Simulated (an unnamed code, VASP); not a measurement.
# ZrO2: VASP beside the unnamed code

One calculation is typed for both programs; each brings its own data sets and cutoff. How far apart do they land? The cell comes out of the VASP series on this material, whose earlier steps may have relaxed, scaled or displaced it; both programs get it as it stands.

Program: the unnamed code. Level of theory: plane waves, with VASP 6.6.1 beside it; relaxation of cell and atoms at LDA and zone-centre phonons at LDA. Results are calculated unless marked as measured.

## 1. Starting point

The structure is cubic, space group Fm-3m (No. 225). Conventional cell: a = 5.030 Å, b = 5.030 Å, c = 5.030 Å, α = 90.00°, β = 90.00°, γ = 90.00°. Zr has 8 O at 2.18 Å nearest. Nearest to O lie 4 Zr at 2.18 Å. Farther neighbours and most contacts between anions are not listed.

## 2. The unnamed code: relaxation of cell and atoms, LDA

The unnamed code runs on its default PAW (the set named soft_2) files.

The relaxed volume is the usual yardstick between codes: its relative difference is about their pressure difference at one cell divided by the bulk modulus.

File input.yaml:

```yaml
crystal:
  lattice:
    - [0.0, 2.5150224499, 2.5150224499]
    - [2.5150224499, 0.0, 2.5150224499]
    - [2.5150224499, 2.5150224499, 0.0]
  atoms:
    - { symbol: Zr, position: [0.0, 0.0, 0.0] }
    - { symbol: O, position: [0.75, 0.75, 0.75] }
    - { symbol: O, position: [0.25, 0.25, 0.25] }
hamiltonian:
  xc: lda
  pseudopotentials: { kind: paw }
kpoints:
  mp_grid: { grid: [8, 8, 8] }
scf:
  occupations: { method: gaussian, width: 0.03 }
relax:
  f_tol: 0.01
  max_steps: 60
  cell: { stress_tol: 0.05 }
output:
  forces: true
  stress: true
```

On the command line:

```console
$ dft run input.yaml --threads 4 --pin off --max-ram 9216MiB --backend cpu --events-out ev --progress --plain --runs-dir out
```

Numbers of over 12 decimals in the logs are rounded to 6 here.

The program printed:

```text
Engine: dft, aarch64-unknown-linux-gnu
Pseudopotentials: kind: paw
Pseudopotential: Zr, paw, valence charge 12, recommended cutoff 420 eV (normal), Zr.paw
Pseudopotential: O, paw, valence charge 6, recommended cutoff 420 eV (normal), O.paw
Functional definition: SPW92
  exchange = slater_x
  correlation = pw_c
Crystal: 3 atoms, lattice volume = 31.817 Å³
Basis set: ecut = 420 eV, 609 PW (Γ)
Bands: 16, of which v1, the nominal top of the filled ones, is band 12 counted from 1 (11 counted from 0)
Symmetry: 48 space group operations
Space group: Fm-3m (ITA 225), of the structure as read, at distance tolerance 3.2e-5 Å
k-points: 29 of 512
Non-local potential: Zr, projectors of the file, l = 0: 3, l = 1: 2, l = 2: 2, l = 3: 2
Non-local potential: O, projectors of the file, l = 0: 2, l = 1: 2, l = 2: 1
PAW form: soft (Blöchl's): semilocal exchange-correlation on the pseudo side does not see the compensation charge
PAW frozen core: Zr, regenerated for the run's functional, and the local potential with it (the file was generated under x = pbe(κ = 0.804, μ = 0.219515), c = pbe(β = 0.066725))
PAW frozen core: O, regenerated for the run's functional, and the local potential with it (the file was generated under x = pbe(κ = 0.804, μ = 0.219515), c = pbe(β = 0.066725))
PAW one-centre angular grid: Zr, 590 points (default); XC on 64 Gauss nodes
PAW one-centre angular grid: O, 110 points (default); XC on 64 Gauss nodes
Initial density: superposition of atomic densities (neutral atoms: chi_scale 0, normalization atom), corrected by the library's trained network
Initial wavefunctions: pseudopotential atomic-orbital guess
Functional: x = slater, c = lda
SCF iter   1: F=—  HF=-5193.570169 eV  |F-HF|=—  |Δ(HF+E_count)|=         —  Δρ=1.68e-2  dr2=7.80e-2  ethr=1.77e-3  ⟨swp⟩=5.9  Hψ=2233  notcnv=0
preconditioner: auto → none  [insulator: Δε(μ)=3.118 eV  Ē_g=17.300 eV  σ=0.030 eV  W_gap=1.00  n_scr=14 (ndim 8)  ℏωp=30.9 eV  f_vac=0.020  D(μ)=0.00/eV (n_scr^D=0)  ε∞_Penn≈4.2]
SCF iter   2: F=—  HF=-5193.560965 eV  |F-HF|=—  |Δ(HF+E_count)|=   9.20e-3  Δρ=1.25e-2  dr2=3.80e-2  ethr=3.25e-4  ⟨swp⟩=2.0  Hψ=1024  notcnv=0
SCF iter   3: F=—  HF=-5193.550680 eV  |F-HF|=—  |Δ(HF+E_count)|=   1.03e-2  Δρ=2.42e-3  dr2=7.73e-4  ethr=1.59e-4  ⟨swp⟩=2.0  Hψ=759  notcnv=0
SCF iter   4: F=—  HF=-5193.550465 eV  |F-HF|=—  |Δ(HF+E_count)|=   2.15e-4  Δρ=3.45e-4  dr2=1.37e-5  ethr=3.22e-6  ⟨swp⟩=2.8  Hψ=820  notcnv=0
SCF iter   5: F=—  HF=-5193.550462 eV  |F-HF|=—  |Δ(HF+E_count)|=   2.40e-6  Δρ=2.49e-5  dr2=1.31e-7  ethr=5.71e-8  ⟨swp⟩=2.7  Hψ=739  notcnv=0
SCF iter   6: F=-5193.550462 eV  HF=-5193.550462 eV  |F-HF|=6.05e-9  |Δ(HF+E_count)|=   2.45e-8  Δρ=5.88e-6  dr2=8.38e-9  ethr=4.17e-10  ⟨swp⟩=4.0  Hψ=1518  notcnv=0
SCF 1 converged in 6 iterations: F = -5193.550462 eV  dr2 = 8.38e-9
  greatest PAW one-centre occupation: 0.997 electrons in one spin orbital (limit 2), on the Zr atom at site 0 (counted from 0), in its partial waves of l = 0
relax step   1: F+E_penalty+E_count = -5193.55046228 eV  Δ(F+E_penalty+E_count) = +0.000e0 eV  max|allowed force component| = 2.698e-18 eV/Å  Δτ_max = 0.0000 Å  P = -0.622 GPa  Ω = 31.817 Å³  (6 SCF iters, dr2 threshold 1.00e-7 eV, accepted)
[...]
relax step   2: F+E_penalty+E_count = -5193.55110370 eV  Δ(F+E_penalty+E_count) = -6.414e-4 eV  max|allowed force component| = 1.291e-17 eV/Å  Δτ_max = 0.0000 Å  P = +0.105 GPa  Ω = 31.734 Å³  energy of the carried Pulay correction = +5.077e-4 eV  (4 SCF iters, dr2 threshold 3.00e-7 eV, accepted)
[...]
relax step   3: F+E_penalty+E_count = -5193.55103427 eV  Δ(F+E_penalty+E_count) = +6.943e-5 eV  max|allowed force component| = 1.446e-17 eV/Å  Δτ_max = 0.0000 Å  P = +0.001 GPa  Ω = 31.746 Å³  energy of the carried Pulay correction = +4.343e-4 eV  (3 SCF iters, dr2 threshold 2.77e-8 eV, accepted)
[...]
relax step   4: F+E_penalty+E_count = -5193.55035514 eV  Δ(F+E_penalty+E_count) = +6.791e-4 eV  max|allowed force component| = 1.311e-17 eV/Å  Δτ_max = 0.0000 Å  P = -0.022 GPa  Ω = 31.746 Å³  stress off target by 2.19e-2 GPa  SCF on the basis re-selected at this cell (its energy is not comparable with the rows above)  (6 SCF iters)
basis re-selected at this cell: Δ(F+E_penalty+E_count) = +6.791e-4 eV, ΔP = -0.023 GPa vs the last step (what re-selecting the basis moved, of the pressure what is left beyond the Pulay correction that the steps carried, after the strain that the cell walked since its last selection, with what the two solves' SCF thresholds leave and, on support functions, any second-order correction that the steps lacked; it is no m [...]
SCF converged after 6 iterations
Free energy (F): -5193.550355 eV
Harris-Foulkes:  -5193.550355 eV  (|F-HF|=0.00e0)
Internal energy: -5193.550355 eV  (E = F + TS)
E sigma→0 (E₀):  -5193.550355 eV
Fermi energy:    14.085424 eV
--- Per-component energies (eV) ---
  E_band       = -52.807509
  E_kinetic    = 688.456885
  E_local      = -1114.173862  (includes V_loc(G=0)·N_el)
  E_nonlocal   = 179.283963
  E_hartree    = 365.342339
  E_xc         = -308.818563
  E_vxc        = -381.420592  (∫ρ·V_xc dr)
  E_paw        = -3142.415861  (= ΣΔE_a)
  E_vpaw       = -155.643681  (= ΣTr[D̂ρ^β])
  E_aug_tail   = 0.005093  (compensation charges beyond the density's cutoff)
  E_ewald      = -1861.794593
  E_core_change = 0.564244  (= ΣΔE_core)
  E_smearing   = -0.000000  (= −TS)
  E_closure    = -0.000000  (closes the sum)
  Σ components = -5193.550355   (vs F -5193.550355, Δ=0.00e0)
--- Forces (eV/Å), atoms counted from 1 ---
  atom   1  Zr    -0.00000000    -0.00000000    -0.00000000
  atom   2  O      0.00000000    -0.00000000     0.00000000
  atom   3  O     -0.00000000     0.00000000    -0.00000000
  max |Σ_I F_I| component: 4.63e-18 eV/Å
--- Stress (GPa, compression-positive) ---
       -0.021913      -0.000000      -0.000000
       -0.000000      -0.021913      -0.000000
       -0.000000      -0.000000      -0.021913
  P = ⅓ Tr σ = -0.0219 GPa (-0.219 kbar)
--- Relaxed structure (3 steps of the walk, 3 accepted, 1 SCFs on fresh bases) ---
  F+E_penalty+E_count = -5193.55035514 eV   max|allowed force component| = 1.311e-17 eV/Å   (the final SCF, on the basis selected at the relaxed cell)
  cell:  # Å, volume = 31.7459 Å³
    - [0, 2.513156, 2.513156]
    - [2.513156, 0, 2.513156]
    - [2.513156, 2.513156, 0]
  atoms:
    - { symbol: Zr, position: [0, 0, 0] }
    - { symbol: O, position: [0.750000, 0.750000, 0.750000] }
    - { symbol: O, position: [0.250000, 0.250000, 0.250000] }
```

Wall time 1.6 s (4 threads of Arm Neoverse V1, shared host); peak memory 0.3 GiB; 3.9 s of CPU time.

## 3. VASP: relaxation of cell and atoms, LDA

The same cell, functional (in two slightly different forms), mesh and smearing now go to VASP, with its own data sets and cutoff.

Lines of VASP's logs that name or quote its potential files are left out.

File INCAR:

```
SYSTEM = ZrO2
PREC = Accurate
ENCUT = 560
EDIFF = 1E-07
NELM = 100
ISMEAR = 0
SIGMA = 0.03
LREAL = .FALSE.
ALGO = Normal
GGA = CA
NBANDS = 18
LASPH = .TRUE.
LORBIT = 11
LWAVE = .FALSE.
LCHARG = .FALSE.
KPAR = 4
IBRION = 2
NSW = 50
ISIF = 3
EDIFFG = -0.002
```

File POSCAR:

```
ZrO2
1.0
    0.0000000000      2.5150224499      2.5150224499
    2.5150224499      0.0000000000      2.5150224499
    2.5150224499      2.5150224499      0.0000000000
Zr O
1 2
Direct
    0.0000000000      0.0000000000      0.0000000000
    0.7500000000      0.7500000000      0.7500000000
    0.2500000000      0.2500000000      0.2500000000
```

File KPOINTS:

```
Automatic mesh
0
Gamma
8 8 8
0 0 0
```

The projector-augmented-wave data sets are Zr_sv and O (LDA family, release 64).

On the command line:

```console
$ mpirun -np 4 vasp_std
```

The program printed:

```text
[banner, memory and clock lines left out]
running    4 mpi-ranks, on    1 nodes
 distrk:  each k-point on    1 cores,    4 groups
 distr:  one band on    1 cores,    1 groups

 POSCAR found type information on POSCAR ZrO
 POSCAR found :  2 types and       3 ions
 LDA part: xc-table for (Slater(with rela. corr.)+CA(PZ))
 , standard interpolation
 POSCAR, INCAR and KPOINTS ok, starting setup
 FFT: planning ... GRIDC
 FFT: planning ... GRID_SOFT
 FFT: planning ... GRID
 WAVECAR not read
 entering main loop
       N       E                     dE             d eps       ncg     rms          rms(c)
DAV:   1     0.191425557256E+03    0.19143E+03   -0.15204E+04  1044   0.145E+03
DAV:   2    -0.280818721692E+02   -0.21951E+03   -0.21380E+03  1258   0.370E+02
DAV:   3    -0.371900733563E+02   -0.91082E+01   -0.90719E+01  1394   0.735E+01
DAV:   4    -0.374902640476E+02   -0.30019E+00   -0.29996E+00  1430   0.105E+01
DAV:   5    -0.374972571934E+02   -0.69931E-02   -0.69930E-02  1308   0.137E+00    0.264E+01
DAV:   6    -0.315278373364E+02    0.59694E+01   -0.24660E+01  1090   0.412E+01    0.971E+00
DAV:   7    -0.314339330583E+02    0.93904E-01   -0.13227E+00  1404   0.841E+00    0.758E+00
DAV:   8    -0.313731762704E+02    0.60757E-01   -0.23512E-01  1084   0.452E+00    0.109E+00
DAV:   9    -0.313687899101E+02    0.43864E-02   -0.29266E-02  1224   0.129E+00    0.479E-01
DAV:  10    -0.313688046955E+02   -0.14785E-04   -0.40440E-03  1108   0.647E-01    0.234E-01
DAV:  11    -0.313687446983E+02    0.59997E-04   -0.93234E-04  1064   0.300E-01    0.940E-02
DAV:  12    -0.313687091673E+02    0.35531E-04   -0.13154E-04  1120   0.102E-01    0.626E-03
DAV:  13    -0.313687092396E+02   -0.72299E-07   -0.29757E-06  1238   0.163E-02    0.457E-03
DAV:  14    -0.313687091442E+02    0.95315E-07   -0.37256E-07  1160   0.464E-03
   1 F= -.31368709E+02 E0= -.31368709E+02  d E =-.313687E+02
 curvature:   0.00 expect dE= 0.000E+00 dE for cont linesearch  0.000E+00
 trial: gam= 0.00000 g(F)=  0.257E-48 g(S)=  0.295E-04 ort = 0.000E+00 (trialstep = 0.100E+01)
 search vector abs. value=  0.295E-04
 bond charge predicted
       N       E                     dE             d eps       ncg     rms          rms(c)
DAV:   1    -0.313689109461E+02   -0.20171E-03   -0.66405E-03  1118   0.789E-01    0.172E-01
DAV:   2    -0.313687380240E+02    0.17292E-03   -0.61082E-04  1198   0.203E-01    0.655E-02
DAV:   3    -0.313687014532E+02    0.36571E-04   -0.12356E-04  1364   0.951E-02    0.130E-02
DAV:   4    -0.313687014925E+02   -0.39267E-07   -0.18551E-05  1594   0.280E-02    0.131E-02
DAV:   5    -0.313687029809E+02   -0.14884E-05   -0.10441E-06  1560   0.661E-03    0.702E-03
DAV:   6    -0.313687040877E+02   -0.11068E-05   -0.20181E-06  1636   0.750E-03    0.734E-04
DAV:   7    -0.313687040844E+02    0.32896E-08   -0.17463E-08   554   0.106E-03
   2 F= -.31368704E+02 E0= -.31368704E+02  d E =0.505984E-05
 trial-energy change:    0.000005  1 .order    0.000007   -0.000029    0.000043
 step:   0.4416(harm=  0.4065)  dis= 0.00000  next Energy=   -31.368716 (dE=-0.666E-05)
 bond charge predicted
       N       E                     dE             d eps       ncg     rms          rms(c)
DAV:   1    -0.313687808789E+02   -0.76791E-04   -0.20606E-03  1116   0.439E-01    0.962E-02
DAV:   2    -0.313687267795E+02    0.54099E-04   -0.19031E-04  1198   0.113E-01    0.366E-02
DAV:   3    -0.313687154211E+02    0.11358E-04   -0.38574E-05  1368   0.531E-02    0.721E-03
DAV:   4    -0.313687154390E+02   -0.17853E-07   -0.57692E-06  1602   0.156E-02    0.732E-03
DAV:   5    -0.313687159021E+02   -0.46314E-06   -0.30624E-07  1204   0.368E-03    0.388E-03
DAV:   6    -0.313687162512E+02   -0.34906E-06   -0.74295E-07  1556   0.441E-03    0.529E-04
DAV:   7    -0.313687162489E+02    0.22678E-08   -0.61745E-09   532   0.592E-04
   3 F= -.31368716E+02 E0= -.31368716E+02  d E =-.710465E-05
 curvature:  -0.20 expect dE=-0.118E-07 dE for cont linesearch -0.118E-07
 trial: gam= 0.00000 g(F)=  0.234E-48 g(S)=  0.585E-07 ort =-0.131E-05 (trialstep = 0.888E+00)
 search vector abs. value=  0.586E-07
 reached required accuracy - stopping structural energy minimisation
```

OUTCAR, selected parts (step 3):

```text
ion  position               nearest neighbor table
   1  0.000  0.000  0.000-   2 2.18   2 2.18   2 2.18   2 2.18   3 2.18   3 2.18   3 2.18   3 2.18

  LATTYP: Found a face centered cubic cell.
 ALAT       =     5.0300448998

 Subroutine GETGRP returns: Found 48 space group operations
 (whereof 48 operations were pure point group operations)

The static configuration has the point symmetry O_h .

 Found     29 irreducible k-points:

   k-points           NKPTS =     29   k-points in BZ     NKDIM =     29   number of bands    NBANDS=     18

   dimension x,y,z NGX =    28 NGY =   28 NGZ =   28
   dimension x,y,z NGXF=    56 NGYF=   56 NGZF=   56

   ENCUT  =  560.0 eV  41.16 Ry    6.42 a.u.   6.86  6.86  6.86*2*pi/ulx,y,z

   NELECT =      24.0000    total number of electrons

 k-points in reciprocal lattice and weights: Automatic mesh
   0.00000000  0.00000000  0.00000000       0.002
   0.12500000  0.00000000  0.00000000       0.016
   0.25000000  0.00000000  0.00000000       0.016
   0.37500000  0.00000000  0.00000000       0.016
   0.50000000  0.00000000  0.00000000       0.008
   0.12500000  0.12500000  0.00000000       0.012
   0.25000000  0.12500000  0.00000000       0.047
   0.37500000  0.12500000  0.00000000       0.047
   0.50000000  0.12500000  0.00000000       0.047
[...]
-0.37500000  0.50000000  0.12500000       0.023
  -0.25000000  0.50000000  0.25000000       0.012

 average (electrostatic) potential at core
       1 -75.0881       2 -67.2946       3 -67.2946

 E-fermi :   7.5372

 k-point     1 :       0.0000    0.0000    0.0000
  band No.  band energies     occupation
    ...
      8       1.8539      2.00000
      9       1.8539      2.00000
     10       6.7934      2.00000
     11       6.7934      2.00000
     12       6.7934      2.00000
     13      10.6694      0.00000
     14      10.6694      0.00000
     15      13.9959      0.00000
     16      17.1684      0.00000
     17      17.1684      0.00000
    ...

 k-point     2 :       0.1250    0.0000    0.0000
  band No.  band energies     occupation
    ...
      8       2.0124      2.00000
      9       2.3116      2.00000
     10       6.4198      2.00000
     11       6.4900      2.00000
     12       6.4900      2.00000
     13      10.9901      0.00000
     14      10.9901      0.00000
     15      14.4590      0.00000
     16      16.5949      0.00000
     17      16.9169      0.00000
    ...

 k-point     3 :       0.2500    0.0000    0.0000
  band No.  band energies     occupation
    ...
      8       2.3980      2.00000
      9       3.3712      2.00000
     10       5.6764      2.00000
     11       5.9762      2.00000
     12       5.9762      2.00000
     13      11.4453      0.00000
     14      11.4453      0.00000
     15      14.3123      0.00000
     16      16.4527      0.00000
     17      16.4527      0.00000
    ...

  Total       -0.0011010     -0.0011010     -0.0011010     -0.0000000     -0.0000000      0.0000000
  in kB       -0.0554136     -0.0554136     -0.0554136     -0.0000000     -0.0000000      0.0000000
  external PRESSURE =      -0.0554136 kB  Pullay stress =       0.0000000 kB

  energy-cutoff  :      560.00
  volume of cell :       31.83
      direct lattice vectors                 reciprocal lattice vectors
     0.000000000  2.515463871  2.515463871    -0.198770495  0.198770495  0.198770495
     2.515463871  0.000000000  2.515463871     0.198770495 -0.198770495  0.198770495
     2.515463871  2.515463871  0.000000000     0.198770495  0.198770495 -0.198770495

 POSITION                                       TOTAL-FORCE (eV/Angst)
 -----------------------------------------------------------------------------------
      0.00000      0.00000      0.00000        -0.000000     -0.000000     -0.000000
      3.77320      3.77320      3.77320         0.000000      0.000000      0.000000
      1.25773      1.25773      1.25773        -0.000000     -0.000000     -0.000000
 -----------------------------------------------------------------------------------
    total drift:                                0.000000      0.000000      0.000000

  FREE ENERGIE OF THE ION-ELECTRON SYSTEM (eV)
  ---------------------------------------------------
  free  energy   TOTEN  =       -31.3687162489 eV

  energy  without entropy=      -31.3687162489  energy(sigma->0) =      -31.36871625

 reached required accuracy - stopping structural energy minimisation

 total charge
# of ion       s       p       d       tot
------------------------------------------
    1        2.179   6.063   1.373   9.615
    2        1.552   3.538   0.000   5.090
    3        1.552   3.538   0.000   5.090
--------------------------------------------------
tot          5.283  13.140   1.373  19.796

[... 3 further parts left out ...]
```

CONTCAR:

```
ZrO2
   1.00000000000000
     0.0000000000000000    2.5154638712235022    2.5154638712235022
     2.5154638712235022    0.0000000000000000    2.5154638712235022
     2.5154638712235022    2.5154638712235022    0.0000000000000000
  Zr              O
     1     2
Direct
     0.0000000000000000    0.0000000000000000    0.0000000000000000
     0.7500000000000000    0.7500000000000000    0.7500000000000000
     0.2500000000000000    0.2500000000000000    0.2500000000000000
```

## 4. Comparison

Known differences besides the PAW data sets themselves: the two LDA forms differ slightly; both relaxations stop at a tolerance, which leaves soft axes loose, and VASP keeps its plane-wave basis; the cutoff is 420 eV in the unnamed code and 560 eV in VASP; the unnamed code makes its cores anew for this functional, VASP keeps those of its LDA data sets; the unnamed code adds a Pulay correction to the stress that steers its cell, VASP none. Total energies have different zeros and are not compared.

Both answers:

| quantity | unnamed code | VASP | difference |
| --- | --- | --- | --- |
| volume (Å³) | 31.75 | 31.83 | -0.28 % |
| edge a after relaxation, in the typed setting (Å) | 3.554 | 3.557 | -0.09 % |

The walks stopped with -0.02 GPa left in the unnamed code and -0.01 GPa in VASP; each walk ends within a tolerance, so the volume difference is uncertain by about these residues over the bulk modulus, most in soft cells.

(Continued in part 2 of 2.)

[Lines on the potential files, build, host, timing and source positions are cut from VASP's logs without a mark.]

[Logs are printed without paths, hosts, clocks, repeated set-up lines and the standing remarks that a program may print on its own settings, such as how far it seeks lower states.]

[Hosts, paths, dates, database ids (printed as entryN), source tags and the programs' standing remarks are cut or masked in the printed files.]
